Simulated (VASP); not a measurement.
# Re3B (Cmcm) in VASP: further runs

Runs on Re3B. Level: PBEsol. Tasks: single point.

All numbers are computed with VASP 6.6.1; they aren't measurements. Logs are shortened: lines on timing, memory, paths and dates and some standing lists are left out, and cuts for length are marked.

## 1. The cell of the first run

It takes space group Cmcm (No. 63, orthorhombic). Conventional cell: a = 2.762 Å, b = 8.943 Å, c = 6.961 Å, α = 90.00°, β = 90.00°, γ = 90.00°. Within 3.0 Å of Re (site symmetry m2m) lie 3 B at 2.12 to 2.86 Å and 12 Re at 2.64 to 2.92 Å. Re (site symmetry m) has 3 B at 2.15 to 2.43 Å and 10 Re at 2.55 to 2.76 Å within 2.8 Å. Within 2.9 Å of B (site symmetry m2m) lie 9 Re at 2.12 to 2.86 Å and 2 B at 2.76 Å.

## 2. Single point, PBEsol (10.75 Å³/atom)

Input file INCAR:

```
PREC = Accurate
ENCUT = 520
EDIFF = 1E-6
ISMEAR = 0
SIGMA = 0.1
LREAL = F
LASPH = T
NELM = 60
ALGO = Fast
ISIF = 2
LWAVE = F
LCHARG = F
GGA = PS
NBANDS = 34
```

Input file KPOINTS:

```
regular mesh
0
Gamma
  12 12 6
```

Input file POSCAR:

```
Re3B
1.0
    1.3811086802     -4.4716543982      0.0000000000
    1.3811086802      4.4716543982      0.0000000000
    0.0000000000      0.0000000000      6.9605029554
Re B
6 2
Direct
    0.5734725908      0.4265274092      0.2500000000
    0.4265274092      0.5734725908      0.7500000000
    0.8660180276      0.1339819724      0.0631086634
    0.1339819724      0.8660180276      0.5631086634
    0.1339819724      0.8660180276      0.9368913366
    0.8660180276      0.1339819724      0.4368913366
    0.2537897148      0.7462102852      0.2500000000
    0.7462102852      0.2537897148      0.7500000000
```

Potentials or basis: VASP PAW PBE potentials, release 64 (Re, B).

Launch:

```console
$ cat potpaw_PBE.64/Re/POTCAR potpaw_PBE.64/B/POTCAR > POTCAR
$ mpirun -np 1 vasp_std > vasp.out
```

OUTCAR:

```text
PREC = Accurate
   ENCUT = 520
   EDIFF = 1E-6
   ISMEAR = 0
   LREAL = F
   LASPH = T
   NELM = 60
   ISIF = 2
   GGA = PS

 ion  position               nearest neighbor table
   1  0.573  0.427  0.250-   7 2.12   7 2.12   4 2.64   4 2.64   5 2.64   5 2.64   6 2.65   3 2.65
                             3 2.65   6 2.65   6 2.92   3 2.92
   2  0.427  0.573  0.750-   8 2.12   8 2.12   3 2.64   3 2.64   6 2.64   6 2.64   5 2.65   5 2.65
                             4 2.65   4 2.65   5 2.92   4 2.92
   3  0.866  0.134  0.063-   7 2.15   7 2.15   8 2.43   5 2.55   6 2.60   2 2.64   2 2.64   5 2.64
                             5 2.64   1 2.65   1 2.65   1 2.92
   4  0.134  0.866  0.563-   8 2.15   8 2.15   7 2.43   6 2.55   5 2.60   1 2.64   1 2.64   6 2.64
                             6 2.64   2 2.65   2 2.65   2 2.92
   5  0.134  0.866  0.937-   8 2.15   8 2.15   7 2.43   3 2.55   4 2.60   1 2.64   1 2.64   3 2.64
                             3 2.64   2 2.65   2 2.65   2 2.92
   6  0.866  0.134  0.437-   7 2.15   7 2.15   8 2.43   4 2.55   3 2.60   2 2.64   2 2.64   4 2.64
                             4 2.64   1 2.65   1 2.65   1 2.92
   7  0.254  0.746  0.250-   1 2.12   1 2.12   3 2.15   3 2.15   6 2.15   6 2.15   5 2.43   4 2.43

   8  0.746  0.254  0.750-   2 2.12   2 2.12   5 2.15   4 2.15   4 2.15   5 2.15   6 2.43   3 2.43

  LATTYP: Found a base centered orthorhombic cell.
 ALAT       =     2.7622173604
 B/A-ratio  =     3.2377281110
 C/A-ratio  =     2.5198968970

  Lattice vectors:

 A1 = (   1.3811086802,  -4.4716543982,   0.0000000000)
 A2 = (   1.3811086802,   4.4716543982,   0.0000000000)
 A3 = (   0.0000000000,   0.0000000000,   6.9605029554)

Analysis of symmetry for initial positions (statically):
=====================================================================
 Subroutine PRICEL returns:
 Original cell was already a primitive cell.

 Routine SETGRP: Setting up the symmetry group for a
 base centered orthorhombic supercell.

 Subroutine GETGRP returns: Found  8 space group operations
 (whereof  4 operations were pure point group operations)
 out of a pool of  8 trial point group operations.

The static configuration has the point symmetry C_2h.
 The point group associated with its full space group is D_2h.

Analysis of symmetry for dynamics (positions and initial velocities):
=====================================================================
 Subroutine PRICEL returns:
 Original cell was already a primitive cell.

 Routine SETGRP: Setting up the symmetry group for a
 base centered orthorhombic supercell.

 Subroutine GETGRP returns: Found  8 space group operations
 (whereof  4 operations were pure point group operations)
 out of a pool of  8 trial point group operations.

The dynamic configuration has the point symmetry C_2h.
 The point group associated with its full space group is D_2h.

 Subroutine INISYM returns: Found  8 space group operations
 (whereof  4 operations are pure point group operations),
 and found     1 'primitive' translations

----------------------------------------------------------------------------------------

                                     Primitive cell

  volume of cell :      85.9739

  direct lattice vectors                    reciprocal lattice vectors
     1.381108680 -4.471654398  0.000000000     0.362027990 -0.111815439  0.000000000
     1.381108680  4.471654398  0.000000000     0.362027990  0.111815439  0.000000000
     0.000000000  0.000000000  6.960502955     0.000000000  0.000000000  0.143667779

  length of vectors
     4.680080581  4.680080581  6.960502955     0.378902307  0.378902307  0.143667779

  position of ions in fractional coordinates (direct lattice)
     0.573472591  0.426527409  0.250000000
     0.426527409  0.573472591  0.750000000
     0.866018028  0.133981972  0.063108663
     0.133981972  0.866018028  0.563108663
     0.133981972  0.866018028  0.936891337
     0.866018028  0.133981972  0.436891337
     0.253789715  0.746210285  0.250000000
     0.746210285  0.253789715  0.750000000

  ion indices of the primitive-cell ions
   primitive index   ion index
                 1           1
                 2           2
                 3           3
                 4           4
                 5           5
                 6           6
                 7           7
                 8           8

----------------------------------------------------------------------------------------

 KPOINTS: regular mesh

Automatic generation of k-mesh.
 Grid dimensions read from file:
 generate k-points for:   12   12    6

 Generating k-lattice:

  Cartesian coordinates                     Fractional coordinates (reciprocal lattice)
     0.030168999 -0.009317953  0.000000000     0.083333333 -0.000000000  0.000000000
     0.030168999  0.009317953  0.000000000    -0.000000000  0.083333333  0.000000000
     0.000000000  0.000000000  0.023944630     0.000000000  0.000000000  0.166666667

  Length of vectors
     0.031575192  0.031575192  0.023944630

  Shift w.r.t. Gamma in fractional coordinates (k-lattice)
     0.000000000  0.000000000  0.000000000

 Subroutine IBZKPT returns following result:
 ===========================================

 Found    172 irreducible k-points:

 Following reciprocal coordinates:
            Coordinates               Weight
  0.000000  0.000000  0.000000      1.000000
  0.083333 -0.000000  0.000000      4.000000
  0.166667  0.000000  0.000000      4.000000
  0.250000 -0.000000  0.000000      4.000000
  0.333333  0.000000  0.000000      4.000000
  0.416667  0.000000  0.000000      4.000000
[... 16 lines left out ...]
  0.500000  0.166667  0.000000      4.000000
 -0.416667  0.166667  0.000000      4.000000
 [... further k-points ...]
   k-points           NKPTS =    172   k-points in BZ     NKDIM =    172   number of bands    NBANDS=     34
   number of dos      NEDOS =    301   number of ions     NIONS =      8
   total plane-waves  NPLWV =  69984
   dimension x,y,z NGX =    36 NGY =   36 NGZ =   54
   dimension x,y,z NGXF=    72 NGYF=   72 NGZF=  108
   ions per type =               6   2
   NGX,Y,Z   is equivalent  to a cutoff of  12.79, 12.79, 12.90 a.u.
   NGXF,Y,Z  is equivalent  to a cutoff of  25.58, 25.58, 25.79 a.u.
 SYSTEM =  unknown system
   PREC   = accura    normal or accurate (medium, high low for compatibility)
   ISTART =      0    job   : 0-new  1-cont  2-samecut
   ICHARG =      2    charge: 1-file 2-atom 10-const
   ISPIN  =      1    spin polarized calculation?
   LNONCOLLINEAR =      F non collinear calculations
   LSORBIT =      F    spin-orbit coupling
   LASPH  =      T    aspherical Exc in radial PAW
   ENCUT  =  520.0 eV  38.22 Ry    6.18 a.u.   8.70  8.70 12.94*2*pi/ulx,y,z
   NELM   =     60;   NELMIN=  2; NELMDL= -5     # of ELM steps
   EDIFF  = 0.1E-05   stopping-criterion for ELM
   LREAL  =      F    real-space projection
   EDIFFG = 0.1E-04   stopping-criterion for IOM
   NSW    =      0    number of steps for IOM
   IBRION =     -1    ionic relax: 0-MD 1-quasi-New 2-CG
   NFREE  =      0    steps in history (QN), initial steepest desc. (CG)
   ISIF   =      2    stress and relaxation
   ISYM   =      2    0-nonsym 1-usesym 2-fastsym
   POTIM  = 0.5000    time-step for ionic-motion
   TEBEG  =    0.0;   TEEND  =   0.0 temperature during run
   PSTRESS=    0.0 pullay stress
   NELECT =      48.0000    total number of electrons
   NUPDOWN=      -1.0000    fix difference up-down
   EMIN   =  10.00;   EMAX   =-10.00  energy-range for DOS
   EFERMI =   0.00;   METHOD = LEGACY
   ISMEAR =     0;   SIGMA  =   0.10  broadening in eV -4-tet -1-fermi 0-gaus
   EFERMI_NEDOS =   21; number of points for ismear=-14 and -15
   IALGO  =     68    algorithm
   IMIX   =      4    mixing-type and parameters
     AMIX     =   0.40;   BMIX     =  1.00
     AMIX_MAG =   1.60;   BMIX_MAG =  1.00
  volume/ion in A,a.u.               =      10.75        72.52
  Fermi-wavevector in a.u.,A,eV,Ry     =   1.348030  2.547408 24.724315  1.817186
  Thomas-Fermi vector in A             =   2.475733
   LORBIT       =      0    0 simple, 1 ext, 2 COOP (PROOUT), +10 PAW based schemes
   GGA     = PS    functional components
   LHFCALC =     F    Hartree Fock is set to
   AEXX    =    0.0000 exact exchange contribution
   IVDW    =     0    specifies the selected vdW correction
   LEPSILON=     F    determine dielectric tensor
   LRPA    =     F    only Hartree local field effects (RPA)
 non-spin polarized calculation
 RMM-DIIS sequential band-by-band and
 Gauss-broadening in eV      SIGMA  =   0.10
  energy-cutoff  :      520.00
  volume of cell :       85.97
 maximum number of plane-waves:      2335
   NGX = 17   NGY = 17   NGZ = 25

 number of electron      48.0000000 magnetization

 Free energy of the ion-electron system (eV)
  ---------------------------------------------------
  ext. energy  EPLUGINS =         0.00000000
  ---------------------------------------------------
  free energy    TOTEN  =       -93.71364669 eV

  energy without entropy =      -93.69429339  energy(sigma->0) =      -93.70397004

 E-fermi :  10.4325     XC(G=0): -14.5451

 val. band max:       10.4302013515   @ k =  -0.3333   0.2500   0.3333
 cond. band min:      10.4352542235   @ k =   0.0833  -0.0000   0.3333
 fundamental gap:      0.0050528719
 Fermi energy:        10.4325383857

 k-point     1 :       0.0000    0.0000    0.0000
  band No.  band energies     occupation
      1      -2.8985      2.00000
      2      -0.5537      2.00000
      3       1.4614      2.00000
      4       1.5561      2.00000
      5       2.8447      2.00000
      6       3.8448      2.00000
[... 26 lines left out ...]
     33      13.5167      0.00000
     34      14.8801      0.00000

 k-point     2 :       0.0833   -0.0000    0.0000
  band No.  band energies     occupation
      1      -2.6994      2.00000
      2      -0.4708      2.00000
      3       1.6525      2.00000
      4       1.7129      2.00000
      5       3.0758      2.00000
      6       4.0024      2.00000
[... 26 lines left out ...]
     33      13.7883      0.00000
     34      14.1991      0.00000

 k-point     3 :       0.1667    0.0000    0.0000
  band No.  band energies     occupation
      1      -2.1416      2.00000
      2      -0.2660      2.00000
      3       2.0875      2.00000
      4       2.1285      2.00000
      5       3.3756      2.00000
      6       3.6499      2.00000
[... 26 lines left out ...]
     33      14.1531      0.00000
     34      14.9045      0.00000

 k-point     4 :       0.2500   -0.0000    0.0000
  band No.  band energies     occupation
      1      -1.3460      2.00000
      2      -0.0348      2.00000
      3       2.2764      2.00000
      4       2.4404      2.00000
      5       2.9507      2.00000
      6       3.7397      2.00000
[... 26 lines left out ...]
     33      14.8704      0.00000
     34      16.1268      0.00000

 k-point     5 :       0.3333    0.0000    0.0000
  band No.  band energies     occupation
      1      -0.5319      2.00000
      2       0.1631      2.00000
      3       1.7298      2.00000
      4       2.6328      2.00000
      5       2.8512      2.00000
      6       3.8835      2.00000
[... 621 lines left out ...]
 k-point    22 :       0.4167    0.1667    0.0000
  band No.  band energies     occupation
      1      -0.0159      2.00000
      2       0.4735      2.00000
      3       1.5879      2.00000
      4       2.7293      2.00000
      5       3.0056      2.00000
      6       3.1880      2.00000
[... 26 lines left out ...]
     33      14.6085      0.00000
     34      14.7035      0.00000

 k-point    23 :       0.5000    0.1667    0.0000
  band No.  band energies     occupation
      1      -0.3150      2.00000
      2       0.3275      2.00000
      3       1.7682      2.00000
      4       3.1539      2.00000
      5       3.1980      2.00000
      6       3.2814      2.00000
[... 26 lines left out ...]
     33      14.5462      0.00000
     34      14.8440      0.00000

 k-point    24 :      -0.4167    0.1667    0.0000
  band No.  band energies     occupation
      1      -0.9392      2.00000
      2       0.0939      2.00000
      3       2.0198      2.00000
      4       2.6847      2.00000
      5       3.0136      2.00000
      6       3.6863      2.00000
[... 26 lines left out ...]
     33      13.8976      0.00000
     34      15.4443      0.00000

 [... further k-points ...]

------------------------ aborting loop because EDIFF is reached ----------------------------------------

  FORCE on cell =-STRESS in cart. coord.  units (eV):
  Direction    XX          YY          ZZ          XY          YZ          ZX
  --------------------------------------------------------------------------------------
  -------------------------------------------------------------------------------------
  Total       37.6898623     37.5349207     37.4959957      0.0000000      0.0000000      0.0000000
  in kB      702.3740055    699.4865718    698.7611796      0.0000000      0.0000000      0.0000000
  external PRESSURE =     700.2072523 kB  Pullay stress =       0.0000000 kB

 VOLUME and BASIS-vectors are now :
 -----------------------------------------------------------------------------
  energy-cutoff  :      520.00
  volume of cell :       85.97
      direct lattice vectors                 reciprocal lattice vectors
     1.381108680 -4.471654398  0.000000000     0.362027990 -0.111815439  0.000000000
     1.381108680  4.471654398  0.000000000     0.362027990  0.111815439  0.000000000
     0.000000000  0.000000000  6.960502955     0.000000000  0.000000000  0.143667779

 POSITION                                       TOTAL-FORCE (eV/Angst)
 -----------------------------------------------------------------------------------
      1.38111     -0.65709      1.74013         0.000000      0.108794     -0.000000
      1.38111      0.65709      5.22038         0.000000     -0.108794      0.000000
      1.38111     -3.27341      0.43927         0.000000     -0.123440     -0.061360
      1.38111      3.27341      3.91952         0.000000      0.123440     -0.061360
      1.38111      3.27341      6.52123         0.000000      0.123440      0.061360
      1.38111     -3.27341      3.04098         0.000000     -0.123440      0.061360
      1.38111      2.20193      1.74013         0.000000     -0.011904     -0.000000
      1.38111     -2.20193      5.22038         0.000000      0.011904      0.000000
 -----------------------------------------------------------------------------------
    total drift:                                0.000000      0.000000      0.000000

  FREE ENERGIE OF THE ION-ELECTRON SYSTEM (eV)
  ---------------------------------------------------
  free  energy   TOTEN  =       -93.7136466886 eV

  energy  without entropy=      -93.6942933869  energy(sigma->0) =      -93.70397004
```

Wall time 49 min (1 thread of Intel Xeon 8259CL, shared host); peak memory 0.5 GiB.

Results:

```
Free energy            : -93.7136 eV
Pressure               : 70.0 GPa
Largest force          : 0.138 eV/Å
Band gap on the k mesh : zero (bands 24 and 25 overlap by 2.57 eV)
```

Forces in eV/Å, atoms in the order of the input:
```
Re   0.000  0.109  0.000
Re   0.000 -0.109  0.000
Re   0.000 -0.123 -0.061
Re   0.000  0.123 -0.061
Re   0.000  0.123  0.061
Re   0.000 -0.123  0.061
B    0.000 -0.012  0.000
B    0.000  0.012  0.000
```

Levels at points of the mesh, in eV from the Fermi level:
| k point | band 21 | band 22 | band 23 | band 24 | band 25 | band 26 | band 27 | band 28 |
| --- | --- | --- | --- | --- | --- | --- | --- | --- |
| (0.00, 0.00, 0.00) | -1.98 | -1.73 | -1.02 | -0.90 | 0.02 | 0.05 | 0.30 | 0.32 |
| (0.50, 0.00, 0.00) | -1.41 | -0.96 | -0.69 | 1.63 | 2.23 | 2.24 | 2.65 | 3.07 |
| (0.50, 0.50, 0.00) | -2.02 | -1.97 | -1.87 | -1.32 | -0.91 | -0.81 | 0.71 | 1.02 |
| (0.00, 0.00, 0.50) | -1.85 | -1.85 | -1.36 | -1.36 | 0.21 | 0.21 | 0.78 | 0.78 |
| (0.50, 0.00, 0.50) | -1.40 | -1.40 | 0.83 | 0.83 | 1.89 | 1.89 | 2.80 | 2.80 |
| (0.50, 0.50, 0.50) | -0.89 | -0.89 | -0.78 | -0.78 | 0.24 | 0.24 | 0.66 | 0.66 |

Caveat: the cell stands under pressure; the PAW data sets were made with another functional, which shifts forces and pressure a little; spin-orbit coupling is left out, which moves the levels of the heavy elements.

(Part 1 of 2 ends here.)
